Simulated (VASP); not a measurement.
# CaGe2Au2 (I4/mmm) in VASP: single point with PBEsol

Aim: the single point of CaGe2Au2 with PBEsol.

Program: VASP 6.6.1. These are calculated values, not measurements. Logs are shortened: lines on timing, memory, paths and dates and some standing lists are left out, and cuts for length are marked.

**1. The cell of the first run**

Symmetry: I4/mmm, No. 139, tetragonal system. The conventional cell has a = 4.327 Å, b = 4.327 Å, c = 10.192 Å, α = 90.00°, β = 90.00°, γ = 90.00°. Within 4.4 Å of Ca (site symmetry 4/mmm) lie 10 Ge at 3.28 to 3.91 Å and 8 Au at 3.34 Å and 4 Ca at 4.33 Å. Within 3.1 Å of Ge (site symmetry 4mm) lie 1 Ge at 2.37 Å and 4 Au at 2.56 Å. Within 3.4 Å of Au (site symmetry -4m2) lie 4 Ge at 2.56 Å and 4 Au at 3.06 Å and 4 Ca at 3.34 Å.

**2. Single point, PBEsol**

Contents of INCAR:

```
SYSTEM = CaGe2Au2
ALGO = Fast
EDIFF = 1E-6
ENCUT = 520
GGA = PS
ISIF = 2
ISMEAR = 0
LASPH = .TRUE.
LCHARG = .FALSE.
LREAL = .FALSE.
LWAVE = .FALSE.
NBANDS = 38
NELM = 60
PREC = Accurate
SIGMA = 0.1
```

Contents of KPOINTS:

```
k-points
0
G
  12 12 12
  0 0 0
```

Contents of POSCAR:

```
CaGe2Au2
1.0
   -2.1633197509      2.1633197509      5.0960973919
    2.1633197509     -2.1633197509      5.0960973919
    2.1633197509      2.1633197509     -5.0960973919
Ca Ge Au
1 2 2
Direct
    0.0000000000      0.0000000000      0.0000000000
    0.3836343448      0.3836343448      0.0000000000
    0.6163656552      0.6163656552      0.0000000000
    0.7500000000      0.2500000000      0.5000000000
    0.2500000000      0.7500000000      0.5000000000
```

Potentials or basis: VASP PAW PBE potentials, release 64 (Ca_sv, Ge_d, Au).

Run with:

```sh
$ cat potpaw_PBE.64/Ca_sv/POTCAR potpaw_PBE.64/Ge_d/POTCAR potpaw_PBE.64/Au/POTCAR > POTCAR
$ mpirun -np 1 vasp_std > vasp.out
```

OUTCAR:

```text
SYSTEM = CaGe2Au2
   EDIFF = 1E-6
   ENCUT = 520
   GGA = PS
   ISIF = 2
   ISMEAR = 0
   LASPH = .TRUE.
   LREAL = .FALSE.
   NELM = 60
   PREC = Accurate

 ion  position               nearest neighbor table
   1  0.000  0.000  0.000-   4 3.34   5 3.34   4 3.34   5 3.34   4 3.34   5 3.34   4 3.34   5 3.34

   2  0.384  0.384  0.000-   3 2.37   4 2.56   5 2.56   5 2.56   4 2.56
   3  0.616  0.616  0.000-   2 2.37   4 2.56   5 2.56   4 2.56   5 2.56
   4  0.750  0.250  0.500-   2 2.56   3 2.56   2 2.56   3 2.56   5 3.06   5 3.06   5 3.06   5 3.06
                             1 3.34   1 3.34   1 3.34   1 3.34
   5  0.250  0.750  0.500-   2 2.56   3 2.56   2 2.56   3 2.56   4 3.06   4 3.06   4 3.06   4 3.06
                             1 3.34   1 3.34   1 3.34   1 3.34

  LATTYP: Found a body centered tetragonal cell.
 ALAT       =     4.3266395018
 C/A-ratio  =     2.3556838464

  Lattice vectors:

 A1 = (  -2.1633197509,   2.1633197509,   5.0960973919)
 A2 = (   2.1633197509,  -2.1633197509,   5.0960973919)
 A3 = (   2.1633197509,   2.1633197509,  -5.0960973919)

Analysis of symmetry for initial positions (statically):
=====================================================================
 Subroutine PRICEL returns:
 Original cell was already a primitive cell.

 Routine SETGRP: Setting up the symmetry group for a
 body centered tetragonal supercell.

 Subroutine GETGRP returns: Found 16 space group operations
 (whereof 16 operations were pure point group operations)
 out of a pool of 16 trial point group operations.

The static configuration has the point symmetry D_4h.

Analysis of symmetry for dynamics (positions and initial velocities):
=====================================================================
 Subroutine PRICEL returns:
 Original cell was already a primitive cell.

 Routine SETGRP: Setting up the symmetry group for a
 body centered tetragonal supercell.

 Subroutine GETGRP returns: Found 16 space group operations
 (whereof 16 operations were pure point group operations)
 out of a pool of 16 trial point group operations.

The dynamic configuration has the point symmetry D_4h.

 Subroutine INISYM returns: Found 16 space group operations
 (whereof 16 operations are pure point group operations),
 and found     1 'primitive' translations

----------------------------------------------------------------------------------------

                                     Primitive cell

  volume of cell :      95.3980

  direct lattice vectors                    reciprocal lattice vectors
    -2.163319751  2.163319751  5.096097392     0.000000000  0.231126259  0.098114294
     2.163319751 -2.163319751  5.096097392     0.231126259  0.000000000  0.098114294
     2.163319751  2.163319751 -5.096097392     0.231126259  0.231126259  0.000000000

  length of vectors
     5.943913973  5.943913973  5.943913973     0.251089152  0.251089152  0.326861889

  position of ions in fractional coordinates (direct lattice)
     0.000000000  0.000000000  0.000000000
     0.383634345  0.383634345  0.000000000
     0.616365655  0.616365655  0.000000000
     0.750000000  0.250000000  0.500000000
     0.250000000  0.750000000  0.500000000

  ion indices of the primitive-cell ions
   primitive index   ion index
                 1           1
                 2           2
                 3           3
                 4           4
                 5           5

----------------------------------------------------------------------------------------

 KPOINTS: k-points

Automatic generation of k-mesh.
 Grid dimensions read from file:
 generate k-points for:   12   12   12

 Generating k-lattice:

  Cartesian coordinates                     Fractional coordinates (reciprocal lattice)
     0.000000000  0.019260522  0.008176191     0.083333333  0.000000000  0.000000000
     0.019260522  0.000000000  0.008176191     0.000000000  0.083333333  0.000000000
     0.019260522  0.019260522  0.000000000     0.000000000  0.000000000  0.083333333

  Length of vectors
     0.020924096  0.020924096  0.027238491

  Shift w.r.t. Gamma in fractional coordinates (k-lattice)
     0.000000000  0.000000000  0.000000000

 Subroutine IBZKPT returns following result:
 ===========================================

 Found    163 irreducible k-points:

 Following reciprocal coordinates:
            Coordinates               Weight
  0.000000  0.000000  0.000000      1.000000
  0.083333  0.000000 -0.000000      8.000000
  0.166667  0.000000 -0.000000      8.000000
  0.250000  0.000000 -0.000000      8.000000
  0.333333  0.000000 -0.000000      8.000000
  0.416667 -0.000000  0.000000      8.000000
[... 16 lines left out ...]
  0.500000  0.166667 -0.000000     16.000000
 -0.416667  0.166667 -0.000000     16.000000
 [... further k-points ...]
   k-points           NKPTS =    163   k-points in BZ     NKDIM =    163   number of bands    NBANDS=     38
   number of dos      NEDOS =    301   number of ions     NIONS =      5
   total plane-waves  NPLWV = 110592
   dimension x,y,z NGX =    48 NGY =   48 NGZ =   48
   dimension x,y,z NGXF=    96 NGYF=   96 NGZF=   96
   ions per type =               1   2   2
   NGX,Y,Z   is equivalent  to a cutoff of  13.43, 13.43, 13.43 a.u.
   NGXF,Y,Z  is equivalent  to a cutoff of  26.85, 26.85, 26.85 a.u.
 SYSTEM =  CaGe2Au2
   PREC   = accura    normal or accurate (medium, high low for compatibility)
   ISTART =      0    job   : 0-new  1-cont  2-samecut
   ICHARG =      2    charge: 1-file 2-atom 10-const
   ISPIN  =      1    spin polarized calculation?
   LNONCOLLINEAR =      F non collinear calculations
   LSORBIT =      F    spin-orbit coupling
   LASPH  =      T    aspherical Exc in radial PAW
   ENCUT  =  520.0 eV  38.22 Ry    6.18 a.u.  11.05 11.05 11.05*2*pi/ulx,y,z
   NELM   =     60;   NELMIN=  2; NELMDL= -5     # of ELM steps
   EDIFF  = 0.1E-05   stopping-criterion for ELM
   LREAL  =      F    real-space projection
   EDIFFG = 0.1E-04   stopping-criterion for IOM
   NSW    =      0    number of steps for IOM
   IBRION =     -1    ionic relax: 0-MD 1-quasi-New 2-CG
   NFREE  =      0    steps in history (QN), initial steepest desc. (CG)
   ISIF   =      2    stress and relaxation
   ISYM   =      2    0-nonsym 1-usesym 2-fastsym
   POTIM  = 0.5000    time-step for ionic-motion
   TEBEG  =    0.0;   TEEND  =   0.0 temperature during run
   PSTRESS=    0.0 pullay stress
   NELECT =      60.0000    total number of electrons
   NUPDOWN=      -1.0000    fix difference up-down
   EMIN   =  10.00;   EMAX   =-10.00  energy-range for DOS
   EFERMI =   0.00;   METHOD = LEGACY
   ISMEAR =     0;   SIGMA  =   0.10  broadening in eV -4-tet -1-fermi 0-gaus
   EFERMI_NEDOS =   21; number of points for ismear=-14 and -15
   IALGO  =     68    algorithm
   IMIX   =      4    mixing-type and parameters
     AMIX     =   0.40;   BMIX     =  1.00
     AMIX_MAG =   1.60;   BMIX_MAG =  1.00
  volume/ion in A,a.u.               =      19.08       128.76
  Fermi-wavevector in a.u.,A,eV,Ry     =   1.402638  2.650601 26.768004  1.967393
  Thomas-Fermi vector in A             =   2.525380
   LORBIT       =      0    0 simple, 1 ext, 2 COOP (PROOUT), +10 PAW based schemes
   GGA     = PS    functional components
   LHFCALC =     F    Hartree Fock is set to
   AEXX    =    0.0000 exact exchange contribution
   IVDW    =     0    specifies the selected vdW correction
   LEPSILON=     F    determine dielectric tensor
   LRPA    =     F    only Hartree local field effects (RPA)
 non-spin polarized calculation
 RMM-DIIS sequential band-by-band and
 Gauss-broadening in eV      SIGMA  =   0.10
  energy-cutoff  :      520.00
  volume of cell :       95.40
 maximum number of plane-waves:      2616
 NGX is ok and might be reduce to    48
   NGX = 23   NGY = 23   NGZ = 23

 number of electron      60.0000003 magnetization

 Free energy of the ion-electron system (eV)
  ---------------------------------------------------
  ext. energy  EPLUGINS =         0.00000000
  ---------------------------------------------------
  free energy    TOTEN  =       -22.16533595 eV

  energy without entropy =      -22.15897847  energy(sigma->0) =      -22.16215721

 E-fermi :   7.3195     XC(G=0): -11.4559

 val. band max:        7.2983896569   @ k =  -0.4167   0.4167   0.4167
 cond. band min:       7.3320941350   @ k =  -0.1667   0.1667   0.1667
 fundamental gap:      0.0337044782
 Fermi energy:         7.3195443028

 k-point     1 :       0.0000    0.0000    0.0000
  band No.  band energies     occupation
      1     -33.5946      2.00000
      2     -17.5192      2.00000
      3     -17.4144      2.00000
      4     -17.4144      2.00000
      5     -17.3423      2.00000
      6     -17.3302      2.00000
[... 30 lines left out ...]
     37      11.7269      0.00000
     38      12.3071      0.00000

 k-point     2 :       0.0833    0.0000   -0.0000
  band No.  band energies     occupation
      1     -33.5945      2.00000
      2     -17.5192      2.00000
      3     -17.4147      2.00000
      4     -17.4145      2.00000
      5     -17.3423      2.00000
      6     -17.3299      2.00000
[... 30 lines left out ...]
     37      11.4080      0.00000
     38      12.2631      0.00000

 k-point     3 :       0.1667    0.0000   -0.0000
  band No.  band energies     occupation
      1     -33.5942      2.00000
      2     -17.5191      2.00000
      3     -17.4154      2.00000
      4     -17.4145      2.00000
      5     -17.3424      2.00000
      6     -17.3295      2.00000
[... 30 lines left out ...]
     37      11.5300      0.00000
[... 781 lines left out ...]
 k-point    23 :       0.5000    0.1667   -0.0000
  band No.  band energies     occupation
      1     -33.5928      2.00000
      2     -17.5188      2.00000
      3     -17.4185      2.00000
      4     -17.4157      2.00000
      5     -17.3421      2.00000
      6     -17.3293      2.00000
[... 30 lines left out ...]
     37      12.2821      0.00000
     38      12.3751      0.00000

 k-point    24 :      -0.4167    0.1667   -0.0000
  band No.  band energies     occupation
      1     -33.5929      2.00000
      2     -17.5188      2.00000
      3     -17.4182      2.00000
      4     -17.4156      2.00000
      5     -17.3419      2.00000
      6     -17.3295      2.00000
[... 30 lines left out ...]
     37      12.1381      0.00000
     38      12.5780      0.00000

 [... further k-points ...]

------------------------ aborting loop because EDIFF is reached ----------------------------------------

  FORCE on cell =-STRESS in cart. coord.  units (eV):
  Direction    XX          YY          ZZ          XY          YZ          ZX
  --------------------------------------------------------------------------------------
  -------------------------------------------------------------------------------------
  Total        2.9459516      2.9459516      2.9448148      0.0000000      0.0000000      0.0000000
  in kB       49.4762817     49.4762817     49.4571883      0.0000000      0.0000000      0.0000000
  external PRESSURE =      49.4699172 kB  Pullay stress =       0.0000000 kB

 VOLUME and BASIS-vectors are now :
 -----------------------------------------------------------------------------
  energy-cutoff  :      520.00
  volume of cell :       95.40
      direct lattice vectors                 reciprocal lattice vectors
    -2.163319751  2.163319751  5.096097392     0.000000000  0.231126259  0.098114294
     2.163319751 -2.163319751  5.096097392     0.231126259  0.000000000  0.098114294
     2.163319751  2.163319751 -5.096097392     0.231126259  0.231126259  0.000000000

 POSITION                                       TOTAL-FORCE (eV/Angst)
 -----------------------------------------------------------------------------------
      0.00000      0.00000      0.00000         0.000000      0.000000      0.000000
      0.00000      0.00000      3.91008         0.000000      0.000000     -0.000137
      0.00000      0.00000      6.28212        -0.000000     -0.000000      0.000137
     -0.00000      2.16332      2.54805         0.000000      0.000000     -0.000000
      2.16332     -0.00000      2.54805         0.000000      0.000000      0.000000
 -----------------------------------------------------------------------------------
    total drift:                                0.000000     -0.000000      0.000000

  FREE ENERGIE OF THE ION-ELECTRON SYSTEM (eV)
  ---------------------------------------------------
  free  energy   TOTEN  =       -22.1653359522 eV

  energy  without entropy=      -22.1589784701  energy(sigma->0) =      -22.16215721
```

Wall time 56 min (1 thread of Intel Xeon Platinum 8259CL at 2.50GHz (Skylake/Cascade Lake), shared host); peak memory 0.75 GiB.

Results:

```yaml
Free_energy: -22.1653 eV
Pressure: 4.9 GPa
Band_gap_on_the_k_mesh: zero (bands 30 and 31 overlap by 3.11 eV)
```

Levels at points of the mesh, in eV from the Fermi level:
```csv
k point,band 26,band 27,band 28,band 29,band 30,band 31,band 32,band 33,band 34,band 35
"(0.00, 0.00, 0.00)",-3.77,-3.12,-1.47,-1.47,0.55,0.93,0.93,1.38,2.36,3.38
"(0.50, 0.00, 0.00)",-4.99,-4.29,-2.61,-0.51,0.77,1.37,2.02,2.44,2.60,3.13
"(0.50, 0.50, 0.00)",-4.40,-3.56,-2.80,-2.50,-2.25,-1.17,2.36,3.16,3.51,4.04
"(0.50, 0.50, 0.50)",-3.12,-2.05,-2.05,0.03,0.19,1.29,2.40,3.21,3.32,3.32
```

Caveat: the cell stands under pressure; the PAW data sets were made with another functional, which shifts forces and pressure a little; spin-orbit coupling is left out, which moves the levels of the heavy elements.

The gap in the log of VASP goes by the Fermi energy; the results here count the filled bands.